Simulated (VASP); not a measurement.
# SrMg (P4/mmm) in VASP: notebook, part 2 of 2

VASP 6.6.1. The steps go on from the part before.

## 3. Single point, PBEsol

Input file INCAR:

```
PREC = Accurate
ENCUT = 520
EDIFF = 1E-6
ISMEAR = 0
SIGMA = 0.15
LREAL = F
LASPH = T
NELM = 80
ALGO = Fast
ISIF = 2
LWAVE = F
LCHARG = F
GGA = PS
NBANDS = 13
```

Input file KPOINTS:

```
regular mesh
0
Gamma
  14 14 14
```

Input file POSCAR:

```
SrMg
1.0
    3.5734152756      0.0000000000      0.0000000000
    0.0000000000      3.5734152756      0.0000000000
    0.0000000000      0.0000000000      4.6454398583
Sr Mg
1 1
Direct
    0.5000000000      0.5000000000      0.5000000000
    0.0000000000      0.0000000000      0.0000000000
```

Potentials or basis: VASP PAW PBE potentials, release 64 (Sr_sv, Mg).

Launch:

```
$ cat potpaw_PBE.64/Sr_sv/POTCAR potpaw_PBE.64/Mg/POTCAR > POTCAR
$ mpirun -np 1 vasp_std > vasp.out
```

OUTCAR:

```text
PREC = Accurate
   ENCUT = 520
   EDIFF = 1E-6
   ISMEAR = 0
   LREAL = F
   LASPH = T
   NELM = 80
   ISIF = 2
   GGA = PS

 ion  position               nearest neighbor table
   1  0.500  0.500  0.500-   2 3.43   2 3.43   2 3.43   2 3.43   2 3.43   2 3.43   2 3.43   2 3.43

   2  0.000  0.000  0.000-   1 3.43   1 3.43   1 3.43   1 3.43   1 3.43   1 3.43   1 3.43   1 3.43

  LATTYP: Found a simple tetragonal cell.
 ALAT       =     3.5734152756
 C/A-ratio  =     1.3000000000

  Lattice vectors:

 A1 = (   3.5734152756,   0.0000000000,   0.0000000000)
 A2 = (   0.0000000000,   3.5734152756,   0.0000000000)
 A3 = (   0.0000000000,   0.0000000000,   4.6454398583)

Analysis of symmetry for initial positions (statically):
=====================================================================
 Subroutine PRICEL returns:
 Original cell was already a primitive cell.

 Routine SETGRP: Setting up the symmetry group for a
 simple tetragonal supercell.

 Subroutine GETGRP returns: Found 16 space group operations
 (whereof 16 operations were pure point group operations)
 out of a pool of 16 trial point group operations.

The static configuration has the point symmetry D_4h.

Analysis of symmetry for dynamics (positions and initial velocities):
=====================================================================
 Subroutine PRICEL returns:
 Original cell was already a primitive cell.

 Routine SETGRP: Setting up the symmetry group for a
 simple tetragonal supercell.

 Subroutine GETGRP returns: Found 16 space group operations
 (whereof 16 operations were pure point group operations)
 out of a pool of 16 trial point group operations.

The dynamic configuration has the point symmetry D_4h.

 Subroutine INISYM returns: Found 16 space group operations
 (whereof 16 operations are pure point group operations),
 and found     1 'primitive' translations

----------------------------------------------------------------------------------------

                                     Primitive cell

  volume of cell :      59.3190

  direct lattice vectors                    reciprocal lattice vectors
     3.573415276  0.000000000  0.000000000     0.279844329  0.000000000  0.000000000
     0.000000000  3.573415276  0.000000000     0.000000000  0.279844329  0.000000000
     0.000000000  0.000000000  4.645439858     0.000000000  0.000000000  0.215264868

  length of vectors
     3.573415276  3.573415276  4.645439858     0.279844329  0.279844329  0.215264868

  position of ions in fractional coordinates (direct lattice)
     0.500000000  0.500000000  0.500000000
     0.000000000  0.000000000  0.000000000

  ion indices of the primitive-cell ions
   primitive index   ion index
                 1           1
                 2           2

----------------------------------------------------------------------------------------

 KPOINTS: regular mesh

Automatic generation of k-mesh.
 Grid dimensions read from file:
 generate k-points for:   14   14   14

 Generating k-lattice:

[... 23 lines left out ...]
  0.357143  0.000000  0.000000      4.000000
[... 16 lines left out ...]
  0.285714  0.214286  0.000000      8.000000
  0.357143  0.214286  0.000000      8.000000
 [... further k-points ...]
   k-points           NKPTS =    288   k-points in BZ     NKDIM =    288   number of bands    NBANDS=     13
   number of dos      NEDOS =    301   number of ions     NIONS =      2
   total plane-waves  NPLWV =  28224
   dimension x,y,z NGX =    28 NGY =   28 NGZ =   36
   dimension x,y,z NGXF=    56 NGYF=   56 NGZF=   72
   ions per type =               1   1
   NGX,Y,Z   is equivalent  to a cutoff of  13.03, 13.03, 12.88 a.u.
   NGXF,Y,Z  is equivalent  to a cutoff of  26.05, 26.05, 25.77 a.u.
 SYSTEM =  unknown system
   PREC   = accura    normal or accurate (medium, high low for compatibility)
   ISTART =      0    job   : 0-new  1-cont  2-samecut
   ICHARG =      2    charge: 1-file 2-atom 10-const
   ISPIN  =      1    spin polarized calculation?
   LNONCOLLINEAR =      F non collinear calculations
   LSORBIT =      F    spin-orbit coupling
   LASPH  =      T    aspherical Exc in radial PAW
   ENCUT  =  520.0 eV  38.22 Ry    6.18 a.u.   6.64  6.64  8.64*2*pi/ulx,y,z
   NELM   =     80;   NELMIN=  2; NELMDL= -5     # of ELM steps
   EDIFF  = 0.1E-05   stopping-criterion for ELM
   LREAL  =      F    real-space projection
   EDIFFG = 0.1E-04   stopping-criterion for IOM
   NSW    =      0    number of steps for IOM
   IBRION =     -1    ionic relax: 0-MD 1-quasi-New 2-CG
   NFREE  =      0    steps in history (QN), initial steepest desc. (CG)
   ISIF   =      2    stress and relaxation
   ISYM   =      2    0-nonsym 1-usesym 2-fastsym
   POTIM  = 0.5000    time-step for ionic-motion
   TEBEG  =    0.0;   TEEND  =   0.0 temperature during run
   PSTRESS=    0.0 pullay stress
   NELECT =      12.0000    total number of electrons
   NUPDOWN=      -1.0000    fix difference up-down
   EMIN   =  10.00;   EMAX   =-10.00  energy-range for DOS
   EFERMI =   0.00;   METHOD = LEGACY
   ISMEAR =     0;   SIGMA  =   0.15  broadening in eV -4-tet -1-fermi 0-gaus
   EFERMI_NEDOS =   21; number of points for ismear=-14 and -15
   IALGO  =     68    algorithm
   IMIX   =      4    mixing-type and parameters
     AMIX     =   0.40;   BMIX     =  1.00
     AMIX_MAG =   1.60;   BMIX_MAG =  1.00
  volume/ion in A,a.u.               =      29.66       200.15
  Fermi-wavevector in a.u.,A,eV,Ry     =   0.961031  1.816085 12.566071  0.923580
  Thomas-Fermi vector in A             =   2.090367
   LORBIT       =      0    0 simple, 1 ext, 2 COOP (PROOUT), +10 PAW based schemes
   GGA     = PS    functional components
   LHFCALC =     F    Hartree Fock is set to
   AEXX    =    0.0000 exact exchange contribution
   IVDW    =     0    specifies the selected vdW correction
   LEPSILON=     F    determine dielectric tensor
   LRPA    =     F    only Hartree local field effects (RPA)
 non-spin polarized calculation
 RMM-DIIS sequential band-by-band and
 Gauss-broadening in eV      SIGMA  =   0.15
  energy-cutoff  :      520.00
  volume of cell :       59.32
 maximum number of plane-waves:      1622
 NGX is ok and might be reduce to    28
   NGX = 13   NGY = 13   NGZ = 17

 number of electron      12.0000000 magnetization

 Free energy of the ion-electron system (eV)
  ---------------------------------------------------
  ext. energy  EPLUGINS =         0.00000000
  ---------------------------------------------------
  free energy    TOTEN  =        -3.46143375 eV

  energy without entropy =       -3.44432390  energy(sigma->0) =       -3.45287882

 E-fermi :   2.6839     XC(G=0):  -8.7212

 val. band max:        2.6814067796   @ k =   0.4286   0.0714   0.4286
 cond. band min:       2.6839554918   @ k =   0.4286   0.4286   0.0714
 fundamental gap:      0.0025487122
 Fermi energy:         2.6838922069

 k-point     1 :       0.0000    0.0000    0.0000
  band No.  band energies     occupation
      1     -32.8617      2.00000
      2     -14.9262      2.00000
      3     -14.6901      2.00000
      4     -14.6901      2.00000
      5      -2.5751      2.00000
      6       2.6736      1.07709
      7       3.6163      0.00000
      8       4.6146      0.00000
      9       7.6162      0.00000
     10       7.6162      0.00000
     11       8.8474      0.00000
     12       8.8474      0.00000
     13       9.1179      0.00000
[... 354 lines left out ...]
  band No.  band energies     occupation
      1     -32.8043      2.00000
      2     -15.1509      2.00000
      3     -14.8743      2.00000
      4     -14.8366      2.00000
      5      -0.3534      2.00000
      6       2.4483      1.97363
      7       3.7834      0.00000
      8       4.0978      0.00000
      9       5.6458      0.00000
     10       5.8722      0.00000
     11       7.9298      0.00000
     12       8.5471      0.00000
     13      10.6591      0.00000

 [... further k-points ...]

------------------------ aborting loop because EDIFF is reached ----------------------------------------

  FORCE on cell =-STRESS in cart. coord.  units (eV):
  Direction    XX          YY          ZZ          XY          YZ          ZX
  --------------------------------------------------------------------------------------
  -------------------------------------------------------------------------------------
  Total        2.0140875      2.0140875      1.2047511      0.0000000      0.0000000     -0.0000000
  in kB       54.3995231     54.3995231     32.5397408      0.0000000      0.0000000     -0.0000000
  external PRESSURE =      47.1129290 kB  Pullay stress =       0.0000000 kB

 VOLUME and BASIS-vectors are now :
 -----------------------------------------------------------------------------
  energy-cutoff  :      520.00
  volume of cell :       59.32
      direct lattice vectors                 reciprocal lattice vectors
     3.573415276  0.000000000  0.000000000     0.279844329  0.000000000  0.000000000
     0.000000000  3.573415276  0.000000000     0.000000000  0.279844329  0.000000000
     0.000000000  0.000000000  4.645439858     0.000000000  0.000000000  0.215264868

 POSITION                                       TOTAL-FORCE (eV/Angst)
 -----------------------------------------------------------------------------------
      1.78671      1.78671      2.32272         0.000000      0.000000      0.000000
      0.00000      0.00000      0.00000         0.000000      0.000000      0.000000
 -----------------------------------------------------------------------------------
    total drift:                                0.000000      0.000000      0.000000

  FREE ENERGIE OF THE ION-ELECTRON SYSTEM (eV)
  ---------------------------------------------------
  free  energy   TOTEN  =        -3.4614337454 eV

  energy  without entropy=       -3.4443239004  energy(sigma->0) =       -3.45287882
```

stdout:

```text
POSCAR found type information on POSCAR SrMg
 POSCAR found :  2 types and       2 ions
 scaLAPACK will be used
 -----------------------------------------------------------------------------
|                                                                             |
|                                                                             |
|     You enforced a specific xc type in the INCAR file but a different       |
|     I HOPE YOU KNOW WHAT YOU ARE DOING!                                     |
|                                                                             |
 -----------------------------------------------------------------------------

 LDA part: xc-table for (Slater+PW92), standard interpolation
 POSCAR, INCAR and KPOINTS ok, starting setup
 FFT: planning ... GRIDC
 FFT: planning ... GRID_SOFT
 FFT: planning ... GRID
 WAVECAR not read
 entering main loop
WARNING in EDDRMM: call to ZHEGV failed, returncode =   8  4      9
WARNING in EDDRMM: call to ZHEGV failed, returncode =   8  4      8
WARNING in EDDRMM: call to ZHEGV failed, returncode =   6  3      6
WARNING in EDDRMM: call to ZHEGV failed, returncode =   6  3     13
WARNING in EDDRMM: call to ZHEGV failed, returncode =   6  3      5
WARNING in EDDRMM: call to ZHEGV failed, returncode =   6  3      5
```

Wall time 96 s (1 thread of Intel Xeon 6975P-C (Granite Rapids), shared host); peak memory 0.37 GiB.

What came out:

```
Free energy            : -3.4614 eV
Pressure               : 4.7 GPa
Band gap on the k mesh : zero (band 6 reaches 3.51 eV, above the bottom of band 7 at 2.15 eV)
```

Levels at points of the mesh, in eV from the Fermi level:
| k point | band 4 | band 5 | band 6 | band 7 | band 8 | band 9 |
| --- | --- | --- | --- | --- | --- | --- |
| (0.00, 0.00, 0.00) | -17.37 | -5.26 | -0.01 | 0.93 | 1.93 | 4.93 |
| (0.50, 0.00, 0.00) | -17.32 | -2.18 | -2.10 | 0.53 | 1.66 | 3.56 |
| (0.50, 0.50, 0.00) | -17.46 | -1.79 | 0.83 | 0.83 | 0.99 | 1.98 |
| (0.00, 0.00, 0.50) | -17.37 | -3.51 | -2.87 | 1.29 | 3.63 | 3.63 |
| (0.50, 0.00, 0.50) | -17.31 | -2.54 | -0.38 | 0.22 | 0.45 | 3.83 |
| (0.50, 0.50, 0.50) | -17.51 | -1.00 | -0.54 | -0.54 | 1.52 | 3.41 |

Caveat: the PAW data sets were made with another functional, which shifts forces and pressure a little.

## 4. Single point, PBEsol

Input file INCAR:

```
PREC = Accurate
ENCUT = 520
EDIFF = 1E-6
ISMEAR = 0
SIGMA = 0.15
LREAL = False
LASPH = True
NELM = 100
ALGO = Fast
ISIF = 2
LWAVE = False
LCHARG = False
GGA = PS
NBANDS = 13
```

Input file KPOINTS:

```
Automatic mesh
0
Gamma
  14 14 14
```

Input file POSCAR:

```
SrMg
1.0
    4.0099165185      0.0000000000      0.0000000000
    0.0000000000      4.0099165185      0.0000000000
    0.0000000000      0.0000000000      3.6891231971
Sr Mg
1 1
Direct
    0.5000000000      0.5000000000      0.5000000000
    0.0000000000      0.0000000000      0.0000000000
```

Launch:

```
$ cat potpaw_PBE.64/Sr_sv/POTCAR potpaw_PBE.64/Mg/POTCAR > POTCAR
$ mpirun -np 1 vasp_std > vasp.out
```

It took 86 s on 1 thread of Intel Xeon 6975P-C (Granite Rapids), shared host; peak memory 0.36 GiB.

Results (log left out):

| Property | Result |
| --- | --- |
| Free energy | -3.5283 eV |
| Pressure | 5.0 GPa |
| Band gap on the k mesh | zero (band 6 reaches 3.37 eV, above the bottom of band 7 at 1.88 eV) |

Stress tensor (GPa, compression positive):
```
4.51 0.00 0.00
0.00 4.51 0.00
0.00 0.00 5.92
```

Levels at points of the mesh, in eV from the Fermi level:
```tsv
k point	band 4	band 5	band 6	band 7	band 8	band 9
(0.00, 0.00, 0.00)	-17.37	-5.24	0.52	0.72	4.02	4.02
(0.50, 0.00, 0.00)	-17.35	-2.77	-2.53	1.57	2.04	3.19
(0.50, 0.50, 0.00)	-17.33	-2.58	0.03	0.03	0.22	3.91
(0.00, 0.00, 0.50)	-17.40	-2.29	-2.25	1.86	2.07	2.07
(0.50, 0.00, 0.50)	-17.38	-2.26	0.17	0.47	0.51	2.88
(0.50, 0.50, 0.50)	-17.58	-0.84	-0.84	-0.72	1.29	3.78
```

Caveat: the PAW data sets were made with another functional, which shifts forces and pressure a little.

## 5. Single point, PBEsol

Input file INCAR:

```
PREC = Accurate
ENCUT = 520
EDIFF = 1E-7
ISMEAR = 0
SIGMA = 0.15
LREAL = F
LASPH = T
NELM = 100
ALGO = Fast
ISIF = 2
LWAVE = F
LCHARG = T
GGA = PS
LELF = T
LVHAR = T
NBANDS = 13
```

KPOINTS is that of step 4.

Input file POSCAR:

```
SrMg
1.0
    3.7780442940      0.0000000000      0.0000000000
    0.0000000000      3.7780442940      0.0000000000
    0.0000000000      0.0000000000      4.1558487234
Sr Mg
1 1
Direct
    0.5000000000      0.5000000000      0.5000000000
    0.0000000000      0.0000000000      0.0000000000
```

Launch:

```
$ cat potpaw_PBE.64/Sr_sv/POTCAR potpaw_PBE.64/Mg/POTCAR > POTCAR
$ mpirun -np 1 vasp_std > vasp.out
```

Wall time 99 s (1 thread of Intel Xeon 6975P-C (Granite Rapids), shared host); peak memory 0.36 GiB.

It converged, with:

```yaml
Free_energy: -3.5281 eV
Pressure: 5.0 GPa
Band_gap_on_the_k_mesh: zero (band 6 reaches 3.34 eV, above the bottom of band 7 at 1.93 eV)
```

Stress tensor (GPa, compression positive):
```
5.34 0.00 0.00
0.00 5.34 0.00
0.00 0.00 4.21
```

Levels at points of the mesh, in eV from the Fermi level:
| k point | band 4 | band 5 | band 6 | band 7 | band 8 | band 9 |
| --- | --- | --- | --- | --- | --- | --- |
| (0.00, 0.00, 0.00) | -17.39 | -5.24 | 0.47 | 0.78 | 3.45 | 5.00 |
| (0.50, 0.00, 0.00) | -17.35 | -2.41 | -2.35 | 1.64 | 1.74 | 2.86 |
| (0.50, 0.50, 0.00) | -17.39 | -2.15 | 0.44 | 0.44 | 0.62 | 2.74 |
| (0.00, 0.00, 0.50) | -17.37 | -2.95 | -2.62 | 1.52 | 2.84 | 2.84 |
| (0.50, 0.00, 0.50) | -17.34 | -2.47 | -0.03 | 0.29 | 0.31 | 3.48 |
| (0.50, 0.50, 0.50) | -17.54 | -0.89 | -0.74 | -0.74 | 1.30 | 3.66 |

Caveat: the PAW data sets were made with another functional, which shifts forces and pressure a little.

## 6. The runs side by side

```csv
cell,further INCAR settings,gap on the mesh (eV),pressure (GPa)
"a = 4.237, b = 4.237, c = 3.305 Å, 2 atoms",ALGO = Fast; EDIFF = 1e-06; NBANDS = 13,none,4.9
"a = 3.573, b = 3.573, c = 4.645 Å, 2 atoms",ALGO = Fast; EDIFF = 1e-06; NBANDS = 13,none,4.7
"a = 4.010, b = 4.010, c = 3.689 Å, 2 atoms",ALGO = Fast; EDIFF = 1e-06; NBANDS = 13,none,5.0
"a = 3.778, b = 3.778, c = 4.156 Å, 2 atoms",ALGO = Fast; EDIFF = 1e-07; NBANDS = 13,none,5.0
```

Alike in all rows: task single point; level PBEsol; potentials or basis VASP PAW PBE potentials, release 64 (Sr_sv, Mg); no spin polarisation; k mesh 14 × 14 × 14; cutoff (eV) 520; smearing gaussian 0.15 eV.

Caveats: the PAW data sets were made with another functional, which shifts forces and pressure a little.

Absolute energies hang on the potentials; compare differences alone.
